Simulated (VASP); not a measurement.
# GaNi3 (Pm-3m) in VASP: single point with PBEsol+D3(BJ)

Aim: the single point of GaNi3 with PBEsol+D3(BJ).

Everything below comes from runs of VASP 6.6.1. Logs are shortened: lines on timing, memory, paths and dates and some standing lists are left out, and cuts for length are marked.

## (1) The cell of the first run

The structure is cubic, space group Pm-3m (No. 221). Conventional cell: a = 3.537 Å, b = 3.537 Å, c = 3.537 Å, α = 90.00°, β = 90.00°, γ = 90.00°. Within 3.3 Å of Ga (site symmetry m-3m) lie 12 Ni at 2.50 Å. Within 3.3 Å of Ni (site symmetry 4/mmm) lie 4 Ga at 2.50 Å and 8 Ni at 2.50 Å. Ni (site symmetry 4/mmm) has 4 Ga at 2.50 Å and 8 Ni at 2.50 Å within 3.3 Å.

## (2) Single point, PBEsol+D3(BJ)

Contents of INCAR:

```
ALGO     = Normal         # electronic algorithm
EDIFF    = 1E-6           # SCF threshold, eV
ENCUT    = 600            # plane-wave cutoff, eV
GGA      = PS             # functional
GGA_COMPAT= False        
ISIF     = 2              # what is computed and relaxed
ISMEAR   = -1             # smearing method
IVDW     = 12             # dispersion correction
LASPH    = True           # aspherical terms in the spheres
LCHARG   = False          # write CHGCAR
LREAL    = False          # projectors in reciprocal space
LWAVE    = False          # write WAVECAR
NBANDS   = 53             # bands
NELM     = 120            # most SCF steps
PREC     = Accurate       # precision mode
SIGMA    = 0.1            # smearing width, eV
```

Contents of KPOINTS:

```
k-points
0
Gamma
  4 7 7
```

Contents of POSCAR:

```
GaNi3
1.0
    7.0730800000      0.0000000000      0.0000000000
    0.0000000000      3.5365400000      0.0000000000
    0.0000000000      0.0000000000      3.5365400000
Ga Ni
2 6
Direct
    0.0000000000      0.0000000000      0.0000000000
    0.5000000000      0.0000000000      0.0000000000
    0.2500000000      0.0000000000      0.5000000000
    0.0000000000      0.5000000000      0.5000000000
    0.2500000000      0.5000000000      0.0000000000
    0.7500000000      0.0000000000      0.5000000000
    0.5000000000      0.5000000000      0.5000000000
    0.7500000000      0.5000000000      0.0000000000
```

Potentials or basis: VASP PAW PBE potentials, release 64 (Ga_d, Ni).

Command:

```sh
$ cat potpaw_PBE.64/Ga_d/POTCAR potpaw_PBE.64/Ni/POTCAR > POTCAR
$ mpirun -np 1 vasp_std > vasp.out
```

OUTCAR:

```text
EDIFF = 1E-6
   ENCUT = 600
   GGA = PS
   ISIF = 2
   ISMEAR = -1
   IVDW = 12
   LASPH = True
   LREAL = False
   NELM = 120
   PREC = Accurate
 IVDW          = 12

 ion  position               nearest neighbor table
   1  0.000  0.000  0.000-   3 2.50   4 2.50   5 2.50   6 2.50   8 2.50   3 2.50   4 2.50   6 2.50
                             4 2.50   5 2.50   8 2.50   4 2.50
   2  0.500  0.000  0.000-   3 2.50   5 2.50   6 2.50   7 2.50   8 2.50   3 2.50   6 2.50   7 2.50
                             5 2.50   7 2.50   8 2.50   7 2.50
   3  0.250  0.000  0.500-   1 2.50   2 2.50   4 2.50   5 2.50   7 2.50   1 2.50   2 2.50   5 2.50
                             4 2.50   5 2.50   7 2.50   5 2.50
   4  0.000  0.500  0.500-   1 2.50   3 2.50   5 2.50   6 2.50   8 2.50   1 2.50   5 2.50   8 2.50
                             1 2.50   3 2.50   6 2.50   1 2.50
   5  0.250  0.500  0.000-   1 2.50   2 2.50   3 2.50   4 2.50   7 2.50   3 2.50   4 2.50   7 2.50
                             1 2.50   2 2.50   3 2.50   3 2.50
   6  0.750  0.000  0.500-   1 2.50   2 2.50   4 2.50   7 2.50   8 2.50   1 2.50   2 2.50   8 2.50
                             4 2.50   7 2.50   8 2.50   8 2.50
   7  0.500  0.500  0.500-   2 2.50   3 2.50   5 2.50   6 2.50   8 2.50   2 2.50   5 2.50   8 2.50
                             2 2.50   3 2.50   6 2.50   2 2.50
   8  0.750  0.500  0.000-   1 2.50   2 2.50   4 2.50   6 2.50   7 2.50   4 2.50   6 2.50   7 2.50
                             1 2.50   2 2.50   6 2.50   6 2.50

  LATTYP: Found a simple tetragonal cell.
 ALAT       =     3.5365400000
 C/A-ratio  =     2.0000000000

  Lattice vectors:

 A1 = (   0.0000000000,   3.5365400000,   0.0000000000)
 A2 = (   0.0000000000,   0.0000000000,   3.5365400000)
 A3 = (   7.0730800000,   0.0000000000,   0.0000000000)

Analysis of symmetry for initial positions (statically):
=====================================================================
 Subroutine PRICEL returns following result:

  LATTYP: Found a simple cubic cell.
 ALAT       =     3.5365400000

  Lattice vectors:

 A1 = (   3.5365400000,   0.0000000000,   0.0000000000)
 A2 = (   0.0000000000,   3.5365400000,   0.0000000000)
 A3 = (   0.0000000000,   0.0000000000,   3.5365400000)

   2 primitive cells build up your supercell.

 Routine SETGRP: Setting up the symmetry group for a
 simple tetragonal supercell.

 Subroutine GETGRP returns: Found 16 space group operations
 (whereof 16 operations were pure point group operations)
 out of a pool of 16 trial point group operations.

The static configuration has the point symmetry D_4h.

Analysis of symmetry for dynamics (positions and initial velocities):
=====================================================================
 Subroutine PRICEL returns following result:

  LATTYP: Found a simple cubic cell.
 ALAT       =     3.5365400000

  Lattice vectors:

 A1 = (   3.5365400000,   0.0000000000,   0.0000000000)
 A2 = (   0.0000000000,   3.5365400000,   0.0000000000)
 A3 = (   0.0000000000,   0.0000000000,   3.5365400000)

   2 primitive cells build up your supercell.

 Routine SETGRP: Setting up the symmetry group for a
 simple tetragonal supercell.

 Subroutine GETGRP returns: Found 16 space group operations
 (whereof 16 operations were pure point group operations)
 out of a pool of 16 trial point group operations.

The dynamic configuration has the point symmetry D_4h.

 Subroutine INISYM returns: Found 16 space group operations
 (whereof 16 operations are pure point group operations),
 and found     2 'primitive' translations

----------------------------------------------------------------------------------------

                                     Primitive cell

  volume of cell :      44.2319

  direct lattice vectors                    reciprocal lattice vectors
     3.536540000  0.000000000  0.000000000     0.282762248  0.000000000  0.000000000
     0.000000000  3.536540000  0.000000000     0.000000000  0.282762248  0.000000000
     0.000000000  0.000000000  3.536540000     0.000000000  0.000000000  0.282762248

  length of vectors
     3.536540000  3.536540000  3.536540000     0.282762248  0.282762248  0.282762248

  position of ions in fractional coordinates (direct lattice)
     0.000000000  0.000000000  0.000000000
     0.500000000  0.000000000  0.500000000
     0.000000000  0.500000000  0.500000000
     0.500000000  0.500000000  0.000000000

  ion indices of the primitive-cell ions
   primitive index   ion index
                 1           1
                 2           3
                 3           4
                 4           5

----------------------------------------------------------------------------------------

 KPOINTS: k-points

Automatic generation of k-mesh.
 Grid dimensions read from file:
 generate k-points for:    4    7    7

 Generating k-lattice:

  Cartesian coordinates                     Fractional coordinates (reciprocal lattice)
     0.035345281  0.000000000  0.000000000     0.250000000  0.000000000  0.000000000
     0.000000000  0.040394607  0.000000000     0.000000000  0.142857143  0.000000000
     0.000000000  0.000000000  0.040394607     0.000000000  0.000000000  0.142857143

  Length of vectors
     0.035345281  0.040394607  0.040394607

  Shift w.r.t. Gamma in fractional coordinates (k-lattice)
     0.000000000  0.000000000  0.000000000

 Subroutine IBZKPT returns following result:
 ===========================================

 Found     30 irreducible k-points:

 Following reciprocal coordinates:
            Coordinates               Weight
  0.000000  0.000000  0.000000      1.000000
  0.250000  0.000000  0.000000      2.000000
  0.500000  0.000000  0.000000      1.000000
  0.000000  0.142857  0.000000      4.000000
  0.250000  0.142857  0.000000      8.000000
  0.500000  0.142857  0.000000      4.000000
[... 16 lines left out ...]
  0.250000  0.285714  0.285714      8.000000
  0.500000  0.285714  0.285714      4.000000
 [... further k-points ...]
   k-points           NKPTS =     30   k-points in BZ     NKDIM =     30   number of bands    NBANDS=     53
   number of dos      NEDOS =    301   number of ions     NIONS =      8
   total plane-waves  NPLWV =  47040
   dimension x,y,z NGX =    60 NGY =   28 NGZ =   28
   dimension x,y,z NGXF=   120 NGYF=   56 NGZF=   56
   ions per type =               2   6
   NGX,Y,Z   is equivalent  to a cutoff of  14.10, 13.16, 13.16 a.u.
   NGXF,Y,Z  is equivalent  to a cutoff of  28.20, 26.32, 26.32 a.u.
 SYSTEM =  unknown system
   PREC   = accura    normal or accurate (medium, high low for compatibility)
   ISTART =      0    job   : 0-new  1-cont  2-samecut
   ICHARG =      2    charge: 1-file 2-atom 10-const
   ISPIN  =      1    spin polarized calculation?
   LNONCOLLINEAR =      F non collinear calculations
   LSORBIT =      F    spin-orbit coupling
   LASPH  =      T    aspherical Exc in radial PAW
   ENCUT  =  600.0 eV  44.10 Ry    6.64 a.u.  14.13  7.06  7.06*2*pi/ulx,y,z
   NELM   =    120;   NELMIN=  2; NELMDL= -5     # of ELM steps
   EDIFF  = 0.1E-05   stopping-criterion for ELM
   LREAL  =      F    real-space projection
   EDIFFG = 0.1E-04   stopping-criterion for IOM
   NSW    =      0    number of steps for IOM
   IBRION =     -1    ionic relax: 0-MD 1-quasi-New 2-CG
   NFREE  =      0    steps in history (QN), initial steepest desc. (CG)
   ISIF   =      2    stress and relaxation
   ISYM   =      2    0-nonsym 1-usesym 2-fastsym
   POTIM  = 0.5000    time-step for ionic-motion
   TEBEG  =    0.0;   TEEND  =   0.0 temperature during run
   PSTRESS=    0.0 pullay stress
   NELECT =      86.0000    total number of electrons
   NUPDOWN=      -1.0000    fix difference up-down
   EMIN   =  10.00;   EMAX   =-10.00  energy-range for DOS
   EFERMI =   0.00;   METHOD = LEGACY
   ISMEAR =    -1;   SIGMA  =   0.10  broadening in eV -4-tet -1-fermi 0-gaus
   EFERMI_NEDOS =   21; number of points for ismear=-14 and -15
   IALGO  =     38    algorithm
   IMIX   =      4    mixing-type and parameters
     AMIX     =   0.40;   BMIX     =  1.00
     AMIX_MAG =   1.60;   BMIX_MAG =  1.00
  volume/ion in A,a.u.               =      11.06        74.62
  Fermi-wavevector in a.u.,A,eV,Ry     =   1.621757  3.064676 35.784619  2.630095
  Thomas-Fermi vector in A             =   2.715481
   LORBIT       =      0    0 simple, 1 ext, 2 COOP (PROOUT), +10 PAW based schemes
   GGA     = PS    functional components
   LHFCALC =     F    Hartree Fock is set to
   AEXX    =    0.0000 exact exchange contribution
   IVDW    =    12    specifies the selected vdW correction
   LEPSILON=     F    determine dielectric tensor
   LRPA    =     F    only Hartree local field effects (RPA)
 non-spin polarized calculation
  energy-cutoff  :      600.00
  volume of cell :       88.46
 maximum number of plane-waves:      2974
 NGX is ok and might be reduce to    60
   NGX = 29   NGY = 15   NGZ = 15

 number of electron      85.9999978 magnetization

 Free energy of the ion-electron system (eV)
  ---------------------------------------------------
  ext. energy  EPLUGINS =         0.00000000
  ---------------------------------------------------
  free energy    TOTEN  =       -46.23276663 eV

  energy without entropy =      -45.92991769  energy(sigma->0) =      -46.08134216

 E-fermi :   9.3100     XC(G=0): -13.5368

 val. band max:        9.3074748523   @ k =   0.5000   0.1429   0.0000
 cond. band min:       9.3234606750   @ k =   0.5000   0.1429   0.1429
 fundamental gap:      0.0159858227
 Fermi energy:         9.3100466941

 k-point     1 :       0.0000    0.0000    0.0000
  band No.  band energies     occupation
      1      -5.1304      2.00000
      2      -5.1300      2.00000
      3      -5.1045      2.00000
      4      -5.0617      2.00000
      5      -5.0615      2.00000
      6      -5.0615      2.00000
[... 45 lines left out ...]
     52      16.2244      0.00000
     53      16.9348      0.00000

 k-point     2 :       0.2500    0.0000    0.0000
  band No.  band energies     occupation
      1      -5.1266      2.00000
      2      -5.1157      2.00000
      3      -5.1083      2.00000
      4      -5.0610      2.00000
      5      -5.0610      2.00000
      6      -5.0605      2.00000
[... 45 lines left out ...]
     52      17.0464      0.00000
     53      17.1463      0.00000

 k-point     3 :       0.5000    0.0000    0.0000
  band No.  band energies     occupation
      1      -5.1174      2.00000
      2      -5.1174      2.00000
      3      -5.0818      2.00000
      4      -5.0818      2.00000
      5      -5.0597      2.00000
      6      -5.0597      2.00000
[... 45 lines left out ...]
     52      16.9867      0.00000
     53      19.0738      0.00000
[... 1065 lines left out ...]
 k-point    23 :       0.2500    0.2857    0.2857
  band No.  band energies     occupation
      1      -5.0908      2.00000
      2      -5.0904      2.00000
      3      -5.0863      2.00000
      4      -5.0814      2.00000
      5      -5.0689      2.00000
      6      -5.0649      2.00000
[... 45 lines left out ...]
     52      16.0338      0.00000
     53      17.4506      0.00000

 k-point    24 :       0.5000    0.2857    0.2857
  band No.  band energies     occupation
      1      -5.0831      2.00000
      2      -5.0831      2.00000
      3      -5.0790      2.00000
      4      -5.0790      2.00000
      5      -5.0767      2.00000
      6      -5.0767      2.00000
[... 45 lines left out ...]
     52      15.7394      0.00000
     53      16.0835      0.00000

 [... further k-points ...]

------------------------ aborting loop because EDIFF is reached ----------------------------------------

 Edisp (eV)   -3.48043

 E8    (eV) :    -2.3178

  FORCE on cell =-STRESS in cart. coord.  units (eV):
  Direction    XX          YY          ZZ          XY          YZ          ZX
  --------------------------------------------------------------------------------------
  -------------------------------------------------------------------------------------
  Total      -4.18130    -4.15034    -4.15034     0.00000     0.00000     0.00000
  in kB     -75.72788   -75.16721   -75.16721     0.00000     0.00000     0.00000
  external pressure =      -75.35 kB  Pullay stress =        0.00 kB

 VOLUME and BASIS-vectors are now :
 -----------------------------------------------------------------------------
  energy-cutoff  :      600.00
  volume of cell :       88.46
      direct lattice vectors                 reciprocal lattice vectors
     7.073080000  0.000000000  0.000000000     0.141381124  0.000000000  0.000000000
     0.000000000  3.536540000  0.000000000     0.000000000  0.282762248  0.000000000
     0.000000000  0.000000000  3.536540000     0.000000000  0.000000000  0.282762248

 POSITION                                       TOTAL-FORCE (eV/Angst)
 -----------------------------------------------------------------------------------
      0.00000      0.00000      0.00000         0.000000      0.000000     -0.000000
      3.53654      0.00000      0.00000         0.000000      0.000000     -0.000000
      1.76827      0.00000      1.76827        -0.000000      0.000000     -0.000000
      0.00000      1.76827      1.76827         0.000000      0.000000     -0.000000
      1.76827      1.76827      0.00000        -0.000000      0.000000     -0.000000
      5.30481      0.00000      1.76827         0.000000      0.000000      0.000000
      3.53654      1.76827      1.76827         0.000000     -0.000000     -0.000000
      5.30481      1.76827      0.00000         0.000000     -0.000000     -0.000000
 -----------------------------------------------------------------------------------
    total drift:                                0.000000     -0.000000     -0.000000

  FREE ENERGIE OF THE ION-ELECTRON SYSTEM (eV)
  ---------------------------------------------------
  free  energy   TOTEN  =       -49.7132006190 eV

  energy  without entropy=      -49.4103516776  energy(sigma->0) =      -49.56177615
```

It took 2.3 min on 1 thread of AMD EPYC 7R13 (Zen 3), shared host; peak memory 0.25 GiB.

What came out:

```yaml
Free_energy: -49.7132 eV
Pressure: -7.5 GPa
Band_gap_on_the_k_mesh: zero (bands 43 and 44 overlap by 0.76 eV)
Dispersion_energy_per_atom: -0.435 eV
```

Levels at points of the mesh, in eV from the Fermi level:
```
           k point  band 39  band 40  band 41  band 42  band 43  band 44  band 45  band 46  band 47  band 48
(0.00, 0.00, 0.00)    -0.09     0.16     0.16     0.16     0.16     0.55     0.55     0.55     5.28     5.28
(0.50, 0.00, 0.00)    -0.47    -0.47    -0.33    -0.33     0.16     0.16     2.59     2.59     2.59     2.59
```

Caveat: three body term missing; the cell stands under tension; the PAW data sets were made with another functional, which shifts forces and pressure a little.
